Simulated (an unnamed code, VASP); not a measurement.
**Cross-check of InP between VASP and the unnamed code**

Aim: how closely do two programs agree when they are given the same cell, functional and k mesh? The structure shown comes from an earlier run, which isn't shown and may have moved the atoms alone.

Program: the unnamed code. Level of theory: plane waves, with VASP 6.6.1 beside it; LDA and PBEsol. Results are calculated unless marked as measured.

### 1. Set-up

Symmetry: F-43m, No. 216, cubic system. Conventional cell: a = 5.827 Å, b = 5.827 Å, c = 5.827 Å, α = 90.00°, β = 90.00°, γ = 90.00°. Nearest to In lie 4 P at 2.52 Å. Nearest to P lie 4 In at 2.52 Å. Farther neighbours are not listed.

As a file:

```cif
data_structure
_symmetry_space_group_name_H-M 'P 1'
_symmetry_Int_Tables_number 1
_cell_length_a 4.1205
_cell_length_b 4.1205
_cell_length_c 4.1205
_cell_angle_alpha 60.000
_cell_angle_beta 60.000
_cell_angle_gamma 60.000
_cell_volume 49.47
loop_
_atom_site_label
_atom_site_type_symbol
_atom_site_fract_x
_atom_site_fract_y
_atom_site_fract_z
_atom_site_occupancy
In1 In 0.00000 0.00000 0.00000 1
P2 P 0.25000 0.25000 0.25000 1
```

### 2. The unnamed code: elastic constants, LDA

The unnamed code runs on its default PAW (the set named soft_2) files.

Elastic constants are differences of stresses under small strains, so they test the stress and the mesh.

input.yaml reads:

```yaml
crystal:
  lattice:
    - [0.0, 2.9136023662, 2.9136023662]
    - [2.9136023662, 0.0, 2.9136023662]
    - [2.9136023662, 2.9136023662, 0.0]
  atoms:
    - { symbol: In, position: [0.0, 0.0, 0.0] }
    - { symbol: P, position: [0.25, 0.25, 0.25] }
kpoints:
  mp_grid: { grid: [10, 10, 10] }
hamiltonian:
  xc: lda
scf:
  occupations: { method: gaussian, width: 0.02 }
output:
  forces: true
  stress: true
  eigenvalues: true
elastic:
  mode: relaxed_ion
  stencil: two_point
```

The run is started by

```console
$ dft run input.yaml --threads 4 --pin off --max-ram 8192MiB --backend cpu --events-out ev --progress --plain --runs-dir out
```

Numbers of over 12 decimals in the logs are rounded to 6 here.

Output:

```text
Engine: dft, x86_64-unknown-linux-gnu
Pseudopotentials: kind: paw
Pseudopotential: In, paw, valence charge 13, recommended cutoff 420 eV (normal), In.paw
Pseudopotential: P, paw, valence charge 5, recommended cutoff 420 eV (normal), P.paw
Functional definition: SPW92
  exchange = slater_x
  correlation = pw_c
Crystal: 2 atoms, lattice volume = 49.468 Å³
Basis set: ecut = 420 eV, 941 PW (Γ)
Bands: 13, of which v1, the nominal top of the filled ones, is band 9 counted from 1 (8 counted from 0)
Symmetry: 24 space group operations
Space group: F-43m (ITA 216), of the structure as read, at distance tolerance 3.7e-5 Å
k-points: 47 of 1000 (time reversal used)
Non-local potential: In, projectors of the file, l = 0: 2, l = 1: 2, l = 2: 2, l = 3: 2
Non-local potential: P, projectors of the file, l = 0: 2, l = 1: 2, l = 2: 2
PAW form: soft (Blöchl's): semilocal exchange-correlation on the pseudo side does not see the compensation charge
PAW frozen core: In, regenerated for the run's functional, and the local potential with it (the file was generated under x = pbe(κ = 0.804, μ = 0.219515), c = pbe(β = 0.066725))
PAW frozen core: P, regenerated for the run's functional, and the local potential with it (the file was generated under x = pbe(κ = 0.804, μ = 0.219515), c = pbe(β = 0.066725))
PAW one-centre angular grid: In, 590 points (default); XC on 64 Gauss nodes
PAW one-centre angular grid: P, 110 points (default); XC on 64 Gauss nodes
Initial density: superposition of atomic densities (neutral atoms: chi_scale 0, normalization atom), corrected by the library's trained network
Initial wavefunctions: pseudopotential atomic-orbital guess
Functional: x = slater, c = lda
SCF iter   1: F=—  HF=-6183.565186 eV  |F-HF|=—  |Δ(HF+E_count)|=         —  Δρ=8.28e-3  dr2=3.53e-2  ethr=1.77e-3  ⟨swp⟩=6.3  Hψ=4169  notcnv=0
preconditioner: auto → none  [insulator: Δε(μ)=0.515 eV  Ē_g=14.650 eV  σ=0.020 eV  W_gap=1.00  n_scr=14 (ndim 8)  ℏωp=22.4 eV  f_vac=0.017  D(μ)=0.00/eV (n_scr^D=0)  ε∞_Penn≈3.3]
SCF iter   2: F=—  HF=-6183.553238 eV  |F-HF|=—  |Δ(HF+E_count)|=   1.19e-2  Δρ=2.70e-3  dr2=2.01e-3  ethr=1.96e-4  ⟨swp⟩=3.4  Hψ=1457  notcnv=0
SCF iter   3: F=—  HF=-6183.552741 eV  |F-HF|=—  |Δ(HF+E_count)|=   4.97e-4  Δρ=8.42e-4  dr2=3.48e-4  ethr=1.12e-5  ⟨swp⟩=2.2  Hψ=1210  notcnv=0
SCF iter   4: F=—  HF=-6183.552658 eV  |F-HF|=—  |Δ(HF+E_count)|=   8.31e-5  Δρ=2.75e-4  dr2=2.34e-5  ethr=1.93e-6  ⟨swp⟩=2.9  Hψ=1039  notcnv=0
SCF iter   5: F=—  HF=-6183.552656 eV  |F-HF|=—  |Δ(HF+E_count)|=   2.65e-6  Δρ=2.15e-5  dr2=2.06e-7  ethr=1.30e-7  ⟨swp⟩=2.5  Hψ=936  notcnv=0
SCF iter   6: F=—  HF=-6183.552652 eV  |F-HF|=—  |Δ(HF+E_count)|=   4.08e-6  Δρ=2.51e-6  dr2=2.27e-9  ethr=1.14e-9  ⟨swp⟩=2.8  Hψ=972  notcnv=0
SCF iter   7: F=—  HF=-6183.552652 eV  |F-HF|=—  |Δ(HF+E_count)|=  6.14e-10  Δρ=3.20e-7  dr2=3.30e-11  ethr=1.26e-11  ⟨swp⟩=2.0  Hψ=1057  notcnv=0
SCF iter   8: F=—  HF=-6183.552652 eV  |F-HF|=—  |Δ(HF+E_count)|=  1.00e-11  Δρ=4.52e-8  dr2=1.22e-12  ethr=1.83e-13 (applied; sched 1.00e-12)  ⟨swp⟩=2.3  Hψ=1134  notcnv=0
SCF iter   9: F=-6183.552652 eV  HF=-6183.552652 eV  |F-HF|=4.55e-12  |Δ(HF+E_count)|=    0.00e0  Δρ=3.82e-9  dr2=7.02e-15  ethr=1.00e-12  ⟨swp⟩=6.3  Hψ=2527  notcnv=0
SCF 1 converged in 9 iterations: F = -6183.552652 eV  dr2 = 7.02e-15
  greatest PAW one-centre occupation: 0.982 electrons in one spin orbital (limit 2), on the In atom at site 0 (counted from 0), in its partial waves of l = 2
Crystal: 2 atoms, lattice volume = 49.369 Å³
Symmetry: 8 space group operations
k-points: 102 of 1000 (time reversal used)
Initial density: handed on by an earlier stage of this run
Initial wavefunctions: those handed on with the density
iter 1 solved again at ethr=8.49e-8 eV; its pass at ethr=3.10e-3 eV (dr2=1.53e-5 eV) is discarded
SCF iter   1: F=—  HF=-6183.552599 eV  |F-HF|=—  |Δ(HF+E_count)|=         —  Δρ=1.23e-4  dr2=1.22e-5  ethr=8.49e-8  ⟨swp⟩=3.1  Hψ=9901  notcnv=0
preconditioner: auto → none  [insulator: Δε(μ)=0.582 eV  Ē_g=14.686 eV  σ=0.020 eV  W_gap=1.00  n_scr=14 (ndim 8)  ℏωp=22.4 eV  f_vac=0.007  D(μ)=0.00/eV (n_scr^D=0)  ε∞_Penn≈3.3]
SCF iter   2: F=—  HF=-6183.552596 eV  |F-HF|=—  |Δ(HF+E_count)|=   2.81e-6  Δρ=4.92e-5  dr2=1.16e-6  ethr=6.79e-8  ⟨swp⟩=2.0  Hψ=1722  notcnv=0
SCF iter   3: F=—  HF=-6183.552597 eV  |F-HF|=—  |Δ(HF+E_count)|=   2.59e-7  Δρ=2.14e-5  dr2=1.93e-7  ethr=6.47e-9  ⟨swp⟩=2.4  Hψ=2321  notcnv=0
SCF iter   4: F=—  HF=-6183.552597 eV  |F-HF|=—  |Δ(HF+E_count)|=   1.56e-8  Δρ=4.48e-6  dr2=6.33e-9  ethr=1.07e-9  ⟨swp⟩=2.8  Hψ=2305  notcnv=0
SCF iter   5: F=—  HF=-6183.552597 eV  |F-HF|=—  |Δ(HF+E_count)|=  2.02e-10  Δρ=8.32e-7  dr2=1.88e-10  ethr=3.51e-11  ⟨swp⟩=2.8  Hψ=2373  notcnv=0
SCF iter   6: F=—  HF=-6183.552597 eV  |F-HF|=—  |Δ(HF+E_count)|=  3.91e-11  Δρ=6.87e-8  dr2=1.24e-12  ethr=1.05e-12  ⟨swp⟩=2.4  Hψ=1715  notcnv=0
[...]
SCF iter   6: F=—  HF=-6183.552626 eV  |F-HF|=—  |Δ(HF+E_count)|=  4.55e-12  Δρ=3.05e-8  dr2=2.49e-13  ethr=4.56e-14 (applied; sched 1.00e-12)  ⟨swp⟩=2.0  Hψ=4235  notcnv=0
SCF iter   7: F=-6183.552626 eV  HF=-6183.552626 eV  |F-HF|=0.00e0  |Δ(HF+E_count)|=    0.00e0  Δρ=9.14e-9  dr2=6.56e-14  ethr=1.00e-12  ⟨swp⟩=5.1  Hψ=7307  notcnv=0
SCF 5 converged in 7 iterations: F = -6183.552626 eV  dr2 = 6.56e-14
relax step   2: F+E_penalty+E_count = -6183.55262632 eV  Δ(F+E_penalty+E_count) = -1.691e-5 eV  max|allowed force component| = 4.010e-4 eV/Å  Δτ_max = 0.0010 Å  (7 SCF iters, accepted)
[...]
relax step   3: F+E_penalty+E_count = -6183.55262633 eV  Δ(F+E_penalty+E_count) = -9.719e-9 eV  max|allowed force component| = 8.120e-8 eV/Å  Δτ_max = 0.0000 Å  (4 SCF iters, accepted)
[...]
relax step   1: F+E_penalty+E_count = -6183.55260940 eV  Δ(F+E_penalty+E_count) = +0.000e0 eV  max|allowed force component| = 1.673e-2 eV/Å  Δτ_max = 0.0000 Å  (9 SCF iters, accepted)
[...]
relax step   2: F+E_penalty+E_count = -6183.55262633 eV  Δ(F+E_penalty+E_count) = -1.692e-5 eV  max|allowed force component| = 3.392e-6 eV/Å  Δτ_max = 0.0010 Å  (7 SCF iters, accepted)
iter 1 solved again at ethr=1.00e-12 eV; its pass at ethr=3.10e-3 eV (dr2=6.16e-14 eV) is discarded
SCF iter   1: F=—  HF=-6183.552626 eV  |F-HF|=—  |Δ(HF+E_count)|=         —  Δρ=8.92e-9  dr2=6.29e-14  ethr=1.00e-12  ⟨swp⟩=2.7  Hψ=15684  notcnv=0
SCF iter   2: F=-6183.552626 eV  HF=-6183.552626 eV  |F-HF|=4.55e-12  |Δ(HF+E_count)|=  9.09e-12  Δρ=2.79e-9  dr2=4.45e-15  ethr=1.00e-12  ⟨swp⟩=5.5  Hψ=8109  notcnv=0
SCF 10 converged in 2 iterations: F = -6183.552626 eV  dr2 = 4.45e-15
SCF converged after 9 iterations
Free energy (F): -6183.552652 eV
Harris-Foulkes:  -6183.552652 eV  (|F-HF|=4.55e-12)
Internal energy: -6183.552652 eV  (E = F + TS)
E sigma→0 (E₀):  -6183.552652 eV
Fermi energy:    7.252982 eV
--- Per-component energies (eV) ---
  E_band       = -53.720120
  E_kinetic    = 314.932627
  E_local      = -1392.289031  (includes V_loc(G=0)·N_el)
  E_nonlocal   = 405.764623
  E_hartree    = 546.384414
  E_xc         = -274.596717
  E_vxc        = -161.879024  (∫ρ·V_xc dr)
  E_paw        = -4556.362618  (= ΣΔE_a)
  E_vpaw       = -313.018170  (= ΣTr[D̂ρ^β])
  E_aug_tail   = 0.000029  (compensation charges beyond the density's cutoff)
  E_ewald      = -1227.787867
  E_core_change = 0.401888  (= ΣΔE_core)
  E_smearing   = -0.000000  (= −TS)
  E_closure    = 0.000000  (closes the sum)
  Σ components = -6183.552652   (vs F -6183.552652, Δ=0.00e0)
--- Forces (eV/Å), atoms counted from 1 ---
  atom   1  In     0.00000000     0.00000000    -0.00000000
  atom   2  P     -0.00000000    -0.00000000     0.00000000
  max |Σ_I F_I| component: 9.25e-17 eV/Å
--- Stress (GPa, compression-positive) ---
       -0.012281      -0.000000      -0.000000
        0.000000      -0.012281       0.000000
       -0.000000       0.000000      -0.012281
  P = ⅓ Tr σ = -0.0123 GPa (-0.123 kbar)
--- Band table (eV; the first three rows and the last of 47) ---
  k-point 0: bands = [... 5 lower, -4.7143, 6.9644, 6.9644, 6.9644, 7.5408, 10.9219, 10.9219, 10.9219]
  k-point 1: bands = [... 5 lower, -4.5952, 5.7431, 6.8327, 6.8327, 8.3639, 10.9911, 11.1159, 11.1159]
  k-point 2: bands = [... 5 lower, -4.2524, 4.1730, 6.5364, 6.5364, 8.6700, 11.5022, 11.5022, 11.6344]
  k-point 46: bands = [... 5 lower, -2.1321, 1.1492, 3.9441, 3.9621, 10.6276, 10.9274, 13.0065, 13.4193]
--- Elastic constants: 2 strain directions × 2 members + reference (group order 24) ---
  dense FFT box of the reference and of every strained cell: 30×30×30
  strains applied: 11, 23; error gains: componentwise 1.00 (the most a stress slope's error grows in a printed constant), spectral 1.73 (1 for all six strains in a standard setting)
  C = ∂σ_k/∂η_j (tension-positive GPa; Voigt order 11 22 33 23 13 12):
       100.507     56.510     56.510      0.000      0.000     -0.000
        56.510    100.507     56.510      0.000     -0.000     -0.000
        56.510     56.510    100.507      0.000      0.000     -0.000
        -0.000      0.000      0.000     45.406     -0.000     -0.000
        -0.000     -0.000      0.000      0.000     45.406      0.000
        -0.000      0.000      0.000      0.000      0.000     45.406
  reference stress σ⁰ (GPa):      0.012      0.012      0.012     -0.000      0.000     -0.000
  C* (energy form; C + prestress term) asymmetry max|C*_kj − C*_jk| = 1.421e-14 GPa — a small one proves nothing (zero by symmetry where the batch's group is 432, −43m or m−3m); a large one is finite-difference/SCF noise where every solve meets its electron count
  moduli (Voigt/Reuss/Hill, GPa): K = 71.18/71.18/71.18   G = 36.04/31.85/33.95   E = 87.87   ν = 0.294
  mechanically stable: yes (min eigenvalue of sym C = 44.00 GPa)
  strain η (Voigt 11):  stress-route row diagonal C_11 = 100.51 GPa, energy-path curvature d²(F+E_count+ΔE)/dδ²/Ω₀ = 100.49 GPa
         δ    σ_11 (GPa)             F (eV)   n_scf  n_hpsi   n_pw
    -2.000e-3      -0.1892       -6183.5525966       7   26179    982   relax 0 steps, max|allowed force component| 2.15e-16 eV/Å
     2.000e-3       0.2129       -6183.5525869       4   21806    982   relax 0 steps, max|allowed force component| 8.33e-17 eV/Å
  strain η (Voigt 23):  stress-route row diagonal C_44 = 45.41 GPa, energy-path curvature d²(F+E_count+ΔE)/dδ²/Ω₀ = 45.39 GPa
         δ    σ_23 (GPa)             F (eV)   n_scf  n_hpsi   n_pw
    -2.000e-3      -0.0908       -6183.5526263       2   25538    982   relax 3 steps, max|allowed force component| 8.12e-8 eV/Å
     2.000e-3       0.0908       -6183.5526263       2   25490    982   relax 2 steps, max|allowed force component| 3.39e-6 eV/Å
```

It took 12 s on 4 threads of Intel Xeon Platinum 8488C (Sapphire Rapids), shared host; peak memory 0.53 GiB.

[end of part 1 of 3]

[Lines on the potential files, build, host, timing and source positions are cut from VASP's logs without a mark.]

[Logs are printed without paths, hosts, clocks, repeated set-up lines and the standing remarks that a program may print on its own settings, such as how far it seeks lower states.]

[Hosts, paths, dates, database ids (printed as entryN), source tags and the programs' standing remarks are cut or masked in the printed files.]

[VASP runs that did not converge can be left out without a line of their own.]
